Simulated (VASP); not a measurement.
Here is a VASP 6.6.1 calculation.

The input INCAR:

```
PREC     = Accurate       # precision mode
ENCUT    = 520            # plane-wave cutoff, eV
EDIFF    = 1E-6           # SCF threshold, eV
ISMEAR   = -1             # smearing method
SIGMA    = 0.1            # smearing width, eV
LREAL    = False          # projectors in reciprocal space
LASPH    = True           # aspherical terms in the spheres
NELM     = 100            # most SCF steps
ALGO     = Normal         # electronic algorithm
ISIF     = 2              # what is computed and relaxed
LWAVE    = False          # write WAVECAR
LCHARG   = True           # write CHGCAR
MAGMOM   = 0 0 0 0 0 0 0 0 0 0 0 0 0 0 0 0 0 0 # initial moments
LORBIT   = 11             # projections on sites
LSORBIT  = True           # spin-orbit coupling
GGA_COMPAT= False        
LMAXMIX  = 4              # l up to which the mixer works
GGA      = PE             # functional
IVDW     = 4              # dispersion correction
LVHAR    = True
```

File KPOINTS:

```
regular mesh
0
Gamma
  5 5 3
```

File POSCAR:

```
HfGeTe
1.0
    3.8282230000      0.0138340000      0.0103680000
    0.0138340000      3.9133330000      0.0132610000
    0.0227730000      0.0291260000      8.4978770000
Hf Te Ge
2 2 2
Direct
    0.5000000000      0.0000000000      0.7590000000
    0.0000000000      0.5000000000      0.2410000000
    0.5000000000      0.0000000000      0.3800000000
    0.0000000000      0.5000000000      0.6200000000
    0.5000000000      0.5000000000      0.0000000000
    0.0000000000      0.0000000000      0.0000000000
```

Potentials or basis: VASP PAW PBE potentials, release 54 (Hf_pv, Te, Ge_d).

Launch:

```console
$ cat potpaw_PBE.54/Hf_pv/POTCAR potpaw_PBE.54/Te/POTCAR potpaw_PBE.54/Ge_d/POTCAR > POTCAR
$ mpirun -np 1 vasp_ncl > vasp.out
```

Q: What does it give for the dispersion energy per atom?

A: -0.259 eV.

Q: What does it give for the largest force?

A: 0.691 eV/Å.

Q: What does it give for the pressure?

A: 0.0 GPa.

Q: What does it give for the Hirshfeld charges?

A: Hf +0.29; Te -0.12; Ge -0.17 e.

Forces in eV/Å, atoms in the order of the input:
```
Hf   0.011  0.005 -0.691
Hf  -0.011 -0.005  0.691
Te   0.002  0.002 -0.213
Te  -0.002 -0.002  0.213
Ge   0.041 -0.017 -0.102
Ge  -0.041  0.017  0.102
```

Timing: the VASP run behind this (6 atoms in its input) needed 8.2 min of wall time on one MPI rank of Intel Xeon Platinum 8559C (Emerald Rapids). The host was shared with other jobs.
